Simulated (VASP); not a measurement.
# SrPd5 (P6/mmm) in VASP: a series of runs

The runs below take SrPd5 through single point, with PBEsol.

Program: VASP 6.6.1. These are calculated values, not measurements. Logs are shortened: lines on timing, memory, paths and dates and some standing lists are left out, and cuts for length are marked.

## Step 1: The cell of the first run

It takes space group P6/mmm (No. 191, hexagonal). The conventional cell has a = 5.362 Å, b = 5.362 Å, c = 4.355 Å, α = 90.00°, β = 90.00°, γ = 120.00°. Sr (site symmetry 6/mmm) has 18 Pd at 3.10 to 3.45 Å within 4.1 Å. Pd (site symmetry -6m2) has 9 Pd at 2.67 to 3.10 Å and 3 Sr at 3.10 Å within 3.5 Å. Pd (site symmetry mmm) has 8 Pd at 2.67 to 2.68 Å and 4 Sr at 3.45 Å within 3.5 Å.

## Step 2: Single point, PBEsol

Input file INCAR:

```
SYSTEM = SrPd5
PREC     = Accurate       ! precision mode
ENCUT    = 520            ! plane-wave cutoff, eV
EDIFF    = 1E-6           ! SCF threshold, eV
ISMEAR   = 0              ! smearing method
SIGMA    = 0.1            ! smearing width, eV
LREAL    = .False.        ! projectors in reciprocal space
LASPH    = .True.         ! aspherical terms in the spheres
NELM     = 80             ! most SCF steps
ALGO     = Fast           ! electronic algorithm
ISIF     = 2              ! what is computed and relaxed
LWAVE    = .False.        ! write WAVECAR
LCHARG   = .False.        ! write CHGCAR
GGA      = PS             ! functional
NBANDS   = 39             ! bands
```

Input file KPOINTS:

```
regular mesh
0
Gamma
  12 12 8
  0 0 0
```

Input file POSCAR:

```
SrPd5
1.0
    5.3623037939      0.0000000000      0.0000000000
   -2.6811518970      4.6438913083      0.0000000000
    0.0000000000      0.0000000000      4.3546776227
Sr Pd
1 5
Direct
    0.0000000000      0.0000000000      0.0000000000
    0.3333333333      0.6666666667      0.0000000000
    0.6666666667      0.3333333333      0.0000000000
    0.5000000000      0.0000000000      0.5000000000
    0.5000000000      0.5000000000      0.5000000000
    0.0000000000      0.5000000000      0.5000000000
```

Potentials or basis: VASP PAW PBE potentials, release 64 (Sr_sv, Pd).

On the command line:

```sh
cat potpaw_PBE.64/Sr_sv/POTCAR potpaw_PBE.64/Pd/POTCAR > POTCAR
mpirun -np 1 vasp_std > vasp.out
```

OUTCAR:

```text
SYSTEM = SrPd5
   PREC = Accurate
   ENCUT = 520
   EDIFF = 1E-6
   ISMEAR = 0
   LREAL = .False.
   LASPH = .True.
   NELM = 80
   ISIF = 2
   GGA = PS

 ion  position               nearest neighbor table
   1  0.000  0.000  0.000-   2 3.10   3 3.10   3 3.10   2 3.10   3 3.10   2 3.10   5 3.45   5 3.45
                             5 3.45   5 3.45   4 3.45   4 3.45   4 3.45   4 3.45   6 3.45   6 3.45
   2  0.333  0.667  0.000-   6 2.67   6 2.67   4 2.67   4 2.67   5 2.67   5 2.67   3 3.10   3 3.10
                             1 3.10   1 3.10   1 3.10   3 3.10
   3  0.667  0.333  0.000-   6 2.67   6 2.67   4 2.67   4 2.67   5 2.67   5 2.67   2 3.10   2 3.10
                             1 3.10   1 3.10   1 3.10   2 3.10
   4  0.500  0.000  0.500-   2 2.67   3 2.67   2 2.67   3 2.67   6 2.68   6 2.68   5 2.68   5 2.68
                             1 3.45   1 3.45   1 3.45   1 3.45
   5  0.500  0.500  0.500-   2 2.67   3 2.67   2 2.67   3 2.67   6 2.68   6 2.68   4 2.68   4 2.68
                             1 3.45   1 3.45   1 3.45   1 3.45
   6  0.000  0.500  0.500-   2 2.67   3 2.67   2 2.67   3 2.67   4 2.68   4 2.68   5 2.68   5 2.68
                             1 3.45   1 3.45   1 3.45   1 3.45

  LATTYP: Found a hexagonal cell.
 ALAT       =     5.3623037939
 C/A-ratio  =     0.8120908084

  Lattice vectors:

 A1 = (   5.3623037939,   0.0000000000,   0.0000000000)
 A2 = (  -2.6811518970,   4.6438913083,   0.0000000000)
 A3 = (   0.0000000000,   0.0000000000,   4.3546776227)

Analysis of symmetry for initial positions (statically):
=====================================================================
 Subroutine PRICEL returns:
 Original cell was already a primitive cell.

 Routine SETGRP: Setting up the symmetry group for a
 hexagonal supercell.

 Subroutine GETGRP returns: Found 24 space group operations
 (whereof 24 operations were pure point group operations)
 out of a pool of 24 trial point group operations.

The static configuration has the point symmetry D_6h.

Analysis of symmetry for dynamics (positions and initial velocities):
=====================================================================
 Subroutine PRICEL returns:
 Original cell was already a primitive cell.

 Routine SETGRP: Setting up the symmetry group for a
 hexagonal supercell.

 Subroutine GETGRP returns: Found 24 space group operations
 (whereof 24 operations were pure point group operations)
 out of a pool of 24 trial point group operations.

The dynamic configuration has the point symmetry D_6h.

[... 109 lines left out ...]
   NSW    =      0    number of steps for IOM
   IBRION =     -1    ionic relax: 0-MD 1-quasi-New 2-CG
   NFREE  =      0    steps in history (QN), initial steepest desc. (CG)
   ISIF   =      2    stress and relaxation
   ISYM   =      2    0-nonsym 1-usesym 2-fastsym
   POTIM  = 0.5000    time-step for ionic-motion
   TEBEG  =    0.0;   TEEND  =   0.0 temperature during run
   PSTRESS=    0.0 pullay stress
   NELECT =      60.0000    total number of electrons
   NUPDOWN=      -1.0000    fix difference up-down
   EMIN   =  10.00;   EMAX   =-10.00  energy-range for DOS
   EFERMI =   0.00;   METHOD = LEGACY
   ISMEAR =     0;   SIGMA  =   0.10  broadening in eV -4-tet -1-fermi 0-gaus
   EFERMI_NEDOS =   21; number of points for ismear=-14 and -15
   IALGO  =     68    algorithm
   IMIX   =      4    mixing-type and parameters
     AMIX     =   0.40;   BMIX     =  1.00
     AMIX_MAG =   1.60;   BMIX_MAG =  1.00
  volume/ion in A,a.u.               =      18.07       121.96
  Fermi-wavevector in a.u.,A,eV,Ry     =   1.343988  2.539769 24.576258  1.806304
  Thomas-Fermi vector in A             =   2.472018
   LORBIT       =      0    0 simple, 1 ext, 2 COOP (PROOUT), +10 PAW based schemes
   GGA     = PS    functional components
   LHFCALC =     F    Hartree Fock is set to
   AEXX    =    0.0000 exact exchange contribution
   IVDW    =     0    specifies the selected vdW correction
   LEPSILON=     F    determine dielectric tensor
   LRPA    =     F    only Hartree local field effects (RPA)
 non-spin polarized calculation
 RMM-DIIS sequential band-by-band and
 Gauss-broadening in eV      SIGMA  =   0.10
  energy-cutoff  :      520.00
  volume of cell :      108.44
 maximum number of plane-waves:      2944
 NGX is ok and might be reduce to    40
   NGX = 19   NGY = 19   NGZ = 17

 number of electron      60.0000016 magnetization

 Free energy of the ion-electron system (eV)
  ---------------------------------------------------
  ext. energy  EPLUGINS =         0.00000000
  ---------------------------------------------------
  free energy    TOTEN  =       -33.70644913 eV

  energy without entropy =      -33.68319617  energy(sigma->0) =      -33.69482265

 E-fermi :   7.1218     XC(G=0): -11.9662

 val. band max:        7.1168186229   @ k =   0.0000   0.0000   0.1250
 cond. band min:       7.1368635923   @ k =   0.0000   0.0000   0.2500
 fundamental gap:      0.0200449694
 Fermi energy:         7.1218078996

 k-point     1 :       0.0000    0.0000    0.0000
  band No.  band energies     occupation
      1     -27.0081      2.00000
      2      -9.1485      2.00000
      3      -9.1485      2.00000
      4      -9.0842      2.00000
      5       0.4498      2.00000
      6       1.9194      2.00000
[... 997 lines left out ...]
     38      13.1528      0.00000
     39      14.1287      0.00000

 [... further k-points ...]

------------------------ aborting loop because EDIFF is reached ----------------------------------------

  FORCE on cell =-STRESS in cart. coord.  units (eV):
  Direction    XX          YY          ZZ          XY          YZ          ZX
  --------------------------------------------------------------------------------------
  -------------------------------------------------------------------------------------
  Total       -0.0096881     -0.0096881     -0.1614490      0.0000000      0.0000000     -0.0000000
  in kB       -0.1431391     -0.1431391     -2.3853735      0.0000000      0.0000000     -0.0000000
  external PRESSURE =      -0.8905506 kB  Pullay stress =       0.0000000 kB

 VOLUME and BASIS-vectors are now :
 -----------------------------------------------------------------------------
  energy-cutoff  :      520.00
  volume of cell :      108.44
      direct lattice vectors                 reciprocal lattice vectors
     5.362303794  0.000000000  0.000000000     0.186487010  0.107668325  0.000000000
    -2.681151897  4.643891308  0.000000000     0.000000000  0.215336651  0.000000000
     0.000000000  0.000000000  4.354677623     0.000000000  0.000000000  0.229638124

 POSITION                                       TOTAL-FORCE (eV/Angst)
 -----------------------------------------------------------------------------------
      0.00000      0.00000      0.00000         0.000000     -0.000000      0.000000
     -0.00000      3.09593      0.00000         0.000000     -0.000000      0.000000
      2.68115      1.54796      0.00000        -0.000000      0.000000     -0.000000
      2.68115      0.00000      2.17734         0.000000     -0.000000      0.000000
      1.34058      2.32195      2.17734         0.000000     -0.000000      0.000000
     -1.34058      2.32195      2.17734         0.000000     -0.000000      0.000000
 -----------------------------------------------------------------------------------
    total drift:                               -0.000000     -0.000000     -0.000000

  FREE ENERGIE OF THE ION-ELECTRON SYSTEM (eV)
  ---------------------------------------------------
  free  energy   TOTEN  =       -33.7064491311 eV

  energy  without entropy=      -33.6831961667  energy(sigma->0) =      -33.69482265
```

Wall time 3.1 min (1 thread of Intel Xeon 6975P-C (Granite Rapids), shared host); peak memory 0.45 GiB.

What came out:

```
Free energy            : -33.7064 eV
Pressure               : -0.1 GPa
Band gap on the k mesh : zero (bands 30 and 31 overlap by 0.76 eV)
```

Caveat: the PAW data sets were made with another functional, which shifts forces and pressure a little.

## Step 3: Single point, PBEsol (18.62 Å³/atom)

This run uses another cell than the first one, of 18.62 Å³/atom.

Input file INCAR:

```
PREC     = Accurate       # precision mode
ENCUT    = 520            # plane-wave cutoff, eV
EDIFF    = 1E-7           # SCF threshold, eV
ISMEAR   = 0              # smearing method
SIGMA    = 0.1            # smearing width, eV
LREAL    = False          # projectors in reciprocal space
LASPH    = True           # aspherical terms in the spheres
NELM     = 80             # most SCF steps
ALGO     = Fast           # electronic algorithm
ISIF     = 2              # what is computed and relaxed
LWAVE    = False          # write WAVECAR
LCHARG   = False          # write CHGCAR
GGA      = PS             # functional
NBANDS   = 39             # bands
```

Input file KPOINTS:

```
regular mesh
0
Gamma
  12 12 8
```

Changes to POSCAR since step 2:

```diff
@@ -2,5 +2,5 @@
 1.0
-    5.3623037939      0.0000000000      0.0000000000
-   -2.6811518970      4.6438913083      0.0000000000
-    0.0000000000      0.0000000000      4.3546776227
+    5.4249365115      0.0000000000      0.0000000000
+   -2.7124682558      4.6981328328      0.0000000000
+    0.0000000000      0.0000000000      4.3823468106
 Sr Pd
```

Potentials or basis: VASP PAW PBE potentials, release 64 (Sr_sv, Pd).

On the command line:

```sh
cat potpaw_PBE.64/Sr_sv/POTCAR potpaw_PBE.64/Pd/POTCAR > POTCAR
mpirun -np 1 vasp_std > vasp.out
```

Wall time 4.2 min (1 thread of Intel Xeon 6975P-C (Granite Rapids), shared host); peak memory 0.47 GiB.

Results (log left out):

| Property | Result |
| --- | --- |
| Free energy | -33.6702 eV |
| Pressure | -3.6 GPa |
| Band gap on the k mesh | zero (bands 30 and 31 overlap by 0.71 eV) |

Stress tensor (GPa, compression positive):
```
-3.51  0.00  0.00
 0.00 -3.51  0.00
 0.00  0.00 -3.70
```

Levels at points of the mesh, in eV from the Fermi level:
```
           k point  band 27  band 28  band 29  band 30  band 31  band 32  band 33  band 34
(0.00, 0.00, 0.00)    -0.85     0.27     0.27     0.31     2.06     2.42     2.86     2.86
(0.50, 0.00, 0.00)    -1.13    -1.08    -1.02    -0.81     0.26     1.48     2.52     3.60
(0.00, 0.00, 0.50)    -0.58    -0.43     0.26     0.26     0.31     1.74     1.74     2.00
(0.50, 0.00, 0.50)    -1.03    -0.67    -0.53     0.25     0.32     0.39     1.06     3.33
```

Caveat: the cell stands under tension; the PAW data sets were made with another functional, which shifts forces and pressure a little.

[end of part 1 of 2]

The gap in the log of VASP goes by the Fermi energy; the results here count the filled bands.